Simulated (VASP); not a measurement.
# LiRh (P-6m2) in VASP: a series of runs

One crystal, LiRh, is run at these levels: PBEsol; tasks: single point.

Program: VASP 6.6.1. These are calculated values, not measurements. Logs are shortened: lines on timing, memory, paths and dates and some standing lists are left out, and cuts for length are marked.

**1. The crystal as given**

It takes space group P-6m2 (No. 187, hexagonal). The conventional cell has a = 2.626 Å, b = 2.626 Å, c = 4.326 Å, α = 90.00°, β = 90.00°, γ = 120.00°. Li (site symmetry -6m2) is surrounded by 6 Li at 2.63 Å and 6 Rh at 2.64 Å. Rh (site symmetry -6m2) has 6 Rh at 2.63 Å and 6 Li at 2.64 Å as nearest neighbours.

The cell comes from a database or a generator and needn't be the stable form of this composition.

**2. Single point, PBEsol**

Contents of INCAR:

```
SYSTEM = LiRh
PREC = Accurate ; ENCUT = 520
EDIFF = 1E-6 ; ISMEAR = 0
SIGMA = 0.1 ; LREAL = .FALSE.
LASPH = .TRUE. ; NELM = 100
ALGO = Fast ; ISIF = 2
LWAVE = .FALSE. ; LCHARG = .FALSE.
GGA = PS ; NBANDS = 16
```

Contents of KPOINTS:

```
regular mesh
0
G
  18 18 10
  0 0 0
```

Contents of POSCAR:

```
LiRh
1.0
    2.6256574706      0.0000000000      0.0000000000
   -1.3128287353      2.2738860712      0.0000000000
    0.0000000000      0.0000000000      4.3259961491
Li Rh
1 1
Direct
    0.0000000000      0.0000000000      0.5000000000
    0.6666666667      0.3333333333      0.0000000000
```

Potentials or basis: VASP PAW PBE potentials, release 64 (Li_sv, Rh_pv).

Command:

```console
$ cat potpaw_PBE.64/Li_sv/POTCAR potpaw_PBE.64/Rh_pv/POTCAR > POTCAR
$ mpirun -np 1 vasp_std > vasp.out
```

OUTCAR:

```text
SYSTEM = LiRh
   PREC = Accurate
   ENCUT = 520
   EDIFF = 1E-6
   ISMEAR = 0
   LREAL = .FALSE.
   LASPH = .TRUE.
   NELM = 100
   ISIF = 2
   GGA = PS

 ion  position               nearest neighbor table
   1  0.000  0.000  0.500-   2 2.64   2 2.64   2 2.64   2 2.64   2 2.64   2 2.64
   2  0.667  0.333  0.000-   1 2.64   1 2.64   1 2.64   1 2.64   1 2.64   1 2.64

  LATTYP: Found a hexagonal cell.
 ALAT       =     2.6256574706
 C/A-ratio  =     1.6475858704

  Lattice vectors:

 A1 = (   2.6256574706,   0.0000000000,   0.0000000000)
 A2 = (  -1.3128287353,   2.2738860712,   0.0000000000)
 A3 = (   0.0000000000,   0.0000000000,   4.3259961491)

Analysis of symmetry for initial positions (statically):
=====================================================================
 Subroutine PRICEL returns:
 Original cell was already a primitive cell.

 Routine SETGRP: Setting up the symmetry group for a
 hexagonal supercell.

 Subroutine GETGRP returns: Found 12 space group operations
 (whereof 12 operations were pure point group operations)
 out of a pool of 24 trial point group operations.

The static configuration has the point symmetry D_3h.

Analysis of symmetry for dynamics (positions and initial velocities):
=====================================================================
 Subroutine PRICEL returns:
 Original cell was already a primitive cell.

 Routine SETGRP: Setting up the symmetry group for a
 hexagonal supercell.

 Subroutine GETGRP returns: Found 12 space group operations
 (whereof 12 operations were pure point group operations)
 out of a pool of 24 trial point group operations.

The dynamic configuration has the point symmetry D_3h.

 Subroutine INISYM returns: Found 12 space group operations
 (whereof 12 operations are pure point group operations),
 and found     1 'primitive' translations

----------------------------------------------------------------------------------------

                                     Primitive cell

  volume of cell :      25.8281

  direct lattice vectors                    reciprocal lattice vectors
     2.625657471  0.000000000  0.000000000     0.380856990  0.219887885  0.000000000
    -1.312828735  2.273886071  0.000000000     0.000000000  0.439775771  0.000000000
     0.000000000  0.000000000  4.325996149     0.000000000  0.000000000  0.231160631

  length of vectors
     2.625657471  2.625657471  4.325996149     0.439775771  0.439775771  0.231160631

  position of ions in fractional coordinates (direct lattice)
     0.000000000  0.000000000  0.500000000
     0.666666667  0.333333333  0.000000000

  ion indices of the primitive-cell ions
   primitive index   ion index
                 1           1
                 2           2

----------------------------------------------------------------------------------------

 KPOINTS: regular mesh

Automatic generation of k-mesh.
 Grid dimensions read from file:
 generate k-points for:   18   18   10

 Generating k-lattice:

  Cartesian coordinates                     Fractional coordinates (reciprocal lattice)
     0.021158722  0.012215994  0.000000000     0.055555556  0.000000000  0.000000000
     0.000000000  0.024431987  0.000000000     0.000000000  0.055555556  0.000000000
     0.000000000  0.000000000  0.023116063     0.000000000  0.000000000  0.100000000

  Length of vectors
     0.024431987  0.024431987  0.023116063

  Shift w.r.t. Gamma in fractional coordinates (k-lattice)
     0.000000000  0.000000000  0.000000000

 Subroutine IBZKPT returns following result:
 ===========================================

 Found    222 irreducible k-points:

 Following reciprocal coordinates:
            Coordinates               Weight
  0.000000  0.000000  0.000000      1.000000
  0.055556 -0.000000  0.000000      6.000000
  0.111111 -0.000000  0.000000      6.000000
  0.166667  0.000000  0.000000      6.000000
  0.222222 -0.000000  0.000000      6.000000
  0.277778 -0.000000  0.000000      6.000000
[... 16 lines left out ...]
  0.333333  0.111111  0.000000     12.000000
  0.388889  0.111111  0.000000     12.000000
 [... further k-points ...]
   k-points           NKPTS =    222   k-points in BZ     NKDIM =    222   number of bands    NBANDS=     16
   number of dos      NEDOS =    301   number of ions     NIONS =      2
   total plane-waves  NPLWV =  12800
   dimension x,y,z NGX =    20 NGY =   20 NGZ =   32
   dimension x,y,z NGXF=    40 NGYF=   40 NGZF=   64
   ions per type =               1   1
   NGX,Y,Z   is equivalent  to a cutoff of  12.66, 12.66, 12.30 a.u.
   NGXF,Y,Z  is equivalent  to a cutoff of  25.33, 25.33, 24.59 a.u.
 SYSTEM =  LiRh
   PREC   = accura    normal or accurate (medium, high low for compatibility)
   ISTART =      0    job   : 0-new  1-cont  2-samecut
   ICHARG =      2    charge: 1-file 2-atom 10-const
   ISPIN  =      1    spin polarized calculation?
   LNONCOLLINEAR =      F non collinear calculations
   LSORBIT =      F    spin-orbit coupling
   LASPH  =      T    aspherical Exc in radial PAW
   ENCUT  =  520.0 eV  38.22 Ry    6.18 a.u.   4.88  4.88  8.04*2*pi/ulx,y,z
   NELM   =    100;   NELMIN=  2; NELMDL= -5     # of ELM steps
   EDIFF  = 0.1E-05   stopping-criterion for ELM
   LREAL  =      F    real-space projection
   EDIFFG = 0.1E-04   stopping-criterion for IOM
   NSW    =      0    number of steps for IOM
   IBRION =     -1    ionic relax: 0-MD 1-quasi-New 2-CG
   NFREE  =      0    steps in history (QN), initial steepest desc. (CG)
   ISIF   =      2    stress and relaxation
   ISYM   =      2    0-nonsym 1-usesym 2-fastsym
   POTIM  = 0.5000    time-step for ionic-motion
   TEBEG  =    0.0;   TEEND  =   0.0 temperature during run
   PSTRESS=    0.0 pullay stress
   NELECT =      18.0000    total number of electrons
   NUPDOWN=      -1.0000    fix difference up-down
   EMIN   =  10.00;   EMAX   =-10.00  energy-range for DOS
   EFERMI =   0.00;   METHOD = LEGACY
   ISMEAR =     0;   SIGMA  =   0.10  broadening in eV -4-tet -1-fermi 0-gaus
   EFERMI_NEDOS =   21; number of points for ismear=-14 and -15
   IALGO  =     68    algorithm
   IMIX   =      4    mixing-type and parameters
     AMIX     =   0.40;   BMIX     =  1.00
     AMIX_MAG =   1.60;   BMIX_MAG =  1.00
  volume/ion in A,a.u.               =      12.91        87.15
  Fermi-wavevector in a.u.,A,eV,Ry     =   1.451448  2.742838 28.663396  2.106700
  Thomas-Fermi vector in A             =   2.568944
   LORBIT       =      0    0 simple, 1 ext, 2 COOP (PROOUT), +10 PAW based schemes
   GGA     = PS    functional components
   LHFCALC =     F    Hartree Fock is set to
   AEXX    =    0.0000 exact exchange contribution
   IVDW    =     0    specifies the selected vdW correction
   LEPSILON=     F    determine dielectric tensor
   LRPA    =     F    only Hartree local field effects (RPA)
 non-spin polarized calculation
 RMM-DIIS sequential band-by-band and
 Gauss-broadening in eV      SIGMA  =   0.10
  energy-cutoff  :      520.00
  volume of cell :       25.83
 maximum number of plane-waves:       711
 NGX is ok and might be reduce to    20
   NGX =  9   NGY =  9   NGZ = 17

 number of electron      18.0000009 magnetization

 Free energy of the ion-electron system (eV)
  ---------------------------------------------------
  ext. energy  EPLUGINS =         0.00000000
  ---------------------------------------------------
  free energy    TOTEN  =       -10.37999928 eV

  energy without entropy =      -10.37393908  energy(sigma->0) =      -10.37696918

 E-fermi :   6.7522     XC(G=0): -11.5114

 val. band max:        6.7496851893   @ k =   0.1111   0.1111   0.1000
 cond. band min:       6.7545901159   @ k =   0.1111   0.1111   0.0000
 fundamental gap:      0.0049049266
 Fermi energy:         6.7522470063

 k-point     1 :       0.0000    0.0000    0.0000
  band No.  band energies     occupation
      1     -38.9487      2.00000
      2     -38.9126      2.00000
      3     -38.9126      2.00000
      4     -37.7965      2.00000
      5       0.6638      2.00000
      6       3.0359      2.00000
[... 8 lines left out ...]
     15      25.4562      0.00000
     16      27.7896      0.00000

 k-point     2 :       0.0556   -0.0000    0.0000
  band No.  band energies     occupation
      1     -38.9455      2.00000
      2     -38.9350      2.00000
      3     -38.9178      2.00000
      4     -37.7942      2.00000
      5       0.7812      2.00000
      6       3.0814      2.00000
[... 8 lines left out ...]
     15      25.0804      0.00000
     16      27.8836      0.00000

 k-point     3 :       0.1111   -0.0000    0.0000
  band No.  band energies     occupation
      1     -38.9991      2.00000
      2     -38.9366      2.00000
      3     -38.9328      2.00000
      4     -37.7877      2.00000
      5       1.1157      2.00000
      6       3.2115      2.00000
[... 8 lines left out ...]
     15      25.2806      0.00000
     16      27.8507      0.00000

 k-point     4 :       0.1667    0.0000    0.0000
  band No.  band energies     occupation
      1     -39.0964      2.00000
      2     -38.9558      2.00000
      3     -38.9228      2.00000
      4     -37.7779      2.00000
      5       1.6009      2.00000
      6       3.3829      2.00000
[... 8 lines left out ...]
     15      25.7922      0.00000
     16      26.5133      0.00000

 k-point     5 :       0.2222   -0.0000    0.0000
  band No.  band energies     occupation
      1     -39.2144      2.00000
      2     -38.9838      2.00000
      3     -38.9059      2.00000
      4     -37.7660      2.00000
      5       2.0646      2.00000
      6       3.4890      2.00000
[... 8 lines left out ...]
     15      24.8999      0.00000
     16      26.0795      0.00000

 k-point     6 :       0.2778   -0.0000    0.0000
  band No.  band energies     occupation
      1     -39.3384      2.00000
      2     -39.0135      2.00000
      3     -38.8878      2.00000
      4     -37.7534      2.00000
      5       2.2230      2.00000
      6       3.6855      2.00000
[... 8 lines left out ...]
     15      23.3731      0.00000
     16      25.7742      0.00000

 k-point     7 :       0.3333   -0.0000    0.0000
  band No.  band energies     occupation
      1     -39.4536      2.00000
      2     -39.0413      2.00000
      3     -38.8708      2.00000
      4     -37.7417      2.00000
      5       2.0924      2.00000
      6       3.5779      2.00000
[... 8 lines left out ...]
     15      21.9710      0.00000
     16      24.6414      0.00000

 k-point     8 :       0.3889   -0.0000    0.0000
  band No.  band energies     occupation
      1     -39.5465      2.00000
      2     -39.0639      2.00000
      3     -38.8569      2.00000
      4     -37.7322      2.00000
      5       1.9036      2.00000
      6       3.2892      2.00000
[... 8 lines left out ...]
     15      20.7355      0.00000
     16      23.1502      0.00000

 k-point     9 :       0.4444   -0.0000    0.0000
  band No.  band energies     occupation
      1     -39.6067      2.00000
      2     -39.0786      2.00000
      3     -38.8478      2.00000
      4     -37.7260      2.00000
      5       1.7655      2.00000
      6       3.1133      2.00000
[... 8 lines left out ...]
     15      19.7858      0.00000
     16      21.9276      0.00000
[... 172 lines left out ...]
 k-point    19 :       0.1111    0.1111    0.0000
  band No.  band energies     occupation
      1     -39.1421      2.00000
      2     -38.9763      2.00000
      3     -38.9152      2.00000
      4     -37.7725      2.00000
      5       1.9081      2.00000
      6       3.5332      2.00000
[... 8 lines left out ...]
     15      25.9427      0.00000
     16      26.6443      0.00000

 k-point    20 :       0.1667    0.1111    0.0000
  band No.  band energies     occupation
      1     -39.2442      2.00000
      2     -39.0111      2.00000
      3     -38.8992      2.00000
      4     -37.7613      2.00000
      5       2.4410      2.00000
      6       3.5950      2.00000
[... 8 lines left out ...]
     15      24.6485      0.00000
     16      27.1129      0.00000

 k-point    21 :       0.2222    0.1111    0.0000
  band No.  band energies     occupation
      1     -39.3513      2.00000
      2     -39.0486      2.00000
      3     -38.8823      2.00000
      4     -37.7496      2.00000
      5       2.6690      2.00000
      6       3.7107      2.00000
[... 8 lines left out ...]
     15      23.3436      0.00000
     16      26.6581      0.00000

 k-point    22 :       0.2778    0.1111    0.0000
  band No.  band energies     occupation
      1     -39.4506      2.00000
      2     -39.0838      2.00000
      3     -38.8663      2.00000
      4     -37.7386      2.00000
      5       2.5078      2.00000
      6       3.6200      2.00000
[... 8 lines left out ...]
     15      22.0659      0.00000
     16      25.1525      0.00000

 k-point    23 :       0.3333    0.1111    0.0000
  band No.  band energies     occupation
      1     -39.5308      2.00000
      2     -39.1125      2.00000
      3     -38.8532      2.00000
      4     -37.7296      2.00000
      5       2.2987      2.00000
      6       3.3858      2.00000
[... 8 lines left out ...]
     15      20.8690      0.00000
     16      23.5354      0.00000

 k-point    24 :       0.3889    0.1111    0.0000
  band No.  band energies     occupation
      1     -39.5827      2.00000
      2     -39.1312      2.00000
      3     -38.8447      2.00000
      4     -37.7238      2.00000
      5       2.1534      2.00000
      6       3.2436      2.00000
[... 8 lines left out ...]
     15      19.8912      0.00000
     16      22.3263      0.00000

 [... further k-points ...]

------------------------ aborting loop because EDIFF is reached ----------------------------------------

  FORCE on cell =-STRESS in cart. coord.  units (eV):
  Direction    XX          YY          ZZ          XY          YZ          ZX
  --------------------------------------------------------------------------------------
  -------------------------------------------------------------------------------------
  Total       -0.0199807     -0.0199807      0.0010103     -0.0000000     -0.0000000      0.0000000
  in kB       -1.2394509     -1.2394509      0.0626689     -0.0000000     -0.0000000      0.0000000
  external PRESSURE =      -0.8054109 kB  Pullay stress =       0.0000000 kB

 VOLUME and BASIS-vectors are now :
 -----------------------------------------------------------------------------
  energy-cutoff  :      520.00
  volume of cell :       25.83
      direct lattice vectors                 reciprocal lattice vectors
     2.625657471  0.000000000  0.000000000     0.380856990  0.219887885  0.000000000
    -1.312828735  2.273886071  0.000000000     0.000000000  0.439775771  0.000000000
     0.000000000  0.000000000  4.325996149     0.000000000  0.000000000  0.231160631

 POSITION                                       TOTAL-FORCE (eV/Angst)
 -----------------------------------------------------------------------------------
      0.00000      0.00000      2.16300        -0.000000      0.000000      0.000000
      1.31283      0.75796      0.00000         0.000000     -0.000000      0.000000
 -----------------------------------------------------------------------------------
    total drift:                                0.000000     -0.000000      0.000000

  FREE ENERGIE OF THE ION-ELECTRON SYSTEM (eV)
  ---------------------------------------------------
  free  energy   TOTEN  =       -10.3799992796 eV

  energy  without entropy=      -10.3739390844  energy(sigma->0) =      -10.37696918
```

Wall time 56 s (1 thread of Intel Xeon Platinum 8559C (Emerald Rapids), shared host); peak memory 0.2 GiB.

What came out:

```yaml
Free_energy: -10.3800 eV
Band_gap_on_the_k_mesh: none (metal or under the smearing width)
```

Caveat: the cutoff is under 1.25 times the usual one of these potentials, so pressure, stress and relaxed cells hold a basis-set (Pulay) error; the PAW data sets were made with another functional, which shifts forces and pressure a little.

**3. Single point, PBEsol**

Contents of INCAR:

```
ALGO     = Normal         # electronic algorithm
EDIFF    = 1E-6           # SCF threshold, eV
ENCUT    = 520            # plane-wave cutoff, eV
GGA      = PS             # functional
ISIF     = 2              # what is computed and relaxed
ISMEAR   = 0              # smearing method
LASPH    = True           # aspherical terms in the spheres
LCHARG   = False          # write CHGCAR
LREAL    = False          # projectors in reciprocal space
LWAVE    = False          # write WAVECAR
NBANDS   = 16             # bands
NELM     = 100            # most SCF steps
PREC     = Accurate       # precision mode
SIGMA    = 0.1            # smearing width, eV
```

Contents of KPOINTS:

```
k-points
0
Gamma
  18 18 10
```

POSCAR is that of step 2.

Potentials or basis: VASP PAW PBE potentials, release 64 (Li_sv, Rh_pv).

Command:

```console
$ cat potpaw_PBE.64/Li_sv/POTCAR potpaw_PBE.64/Rh_pv/POTCAR > POTCAR
$ mpirun -np 1 vasp_std > vasp.out
```

Run time: 35 s. Hardware: 1 thread of Intel Xeon Platinum 8559C (Emerald Rapids), shared host; peak memory 0.2 GiB.

It converged, with:

- Free energy: -10.3800 eV
- Band gap on the k mesh: none (metal or under the smearing width)

Levels at points of the mesh, in eV from the Fermi level:
```csv
k point,band 5,band 6,band 7,band 8,band 9,band 10,band 11,band 12,band 13,band 14
"(0.00, 0.00, 0.00)",-6.09,-3.72,-2.17,-2.17,0.31,0.31,0.65,7.66,17.68,18.70
"(0.50, 0.00, 0.00)",-5.04,-3.70,-2.02,-0.43,1.57,1.63,5.01,8.10,10.36,12.65
"(0.00, 0.00, 0.50)",-5.85,-2.54,-2.16,-2.16,-2.05,0.28,0.28,12.08,14.92,17.73
"(0.50, 0.00, 0.50)",-5.01,-3.86,-0.73,-0.51,1.63,1.81,2.42,8.57,8.72,14.83
```

Caveat: the cutoff is under 1.25 times the usual one of these potentials, so pressure, stress and relaxed cells hold a basis-set (Pulay) error; the PAW data sets were made with another functional, which shifts forces and pressure a little.
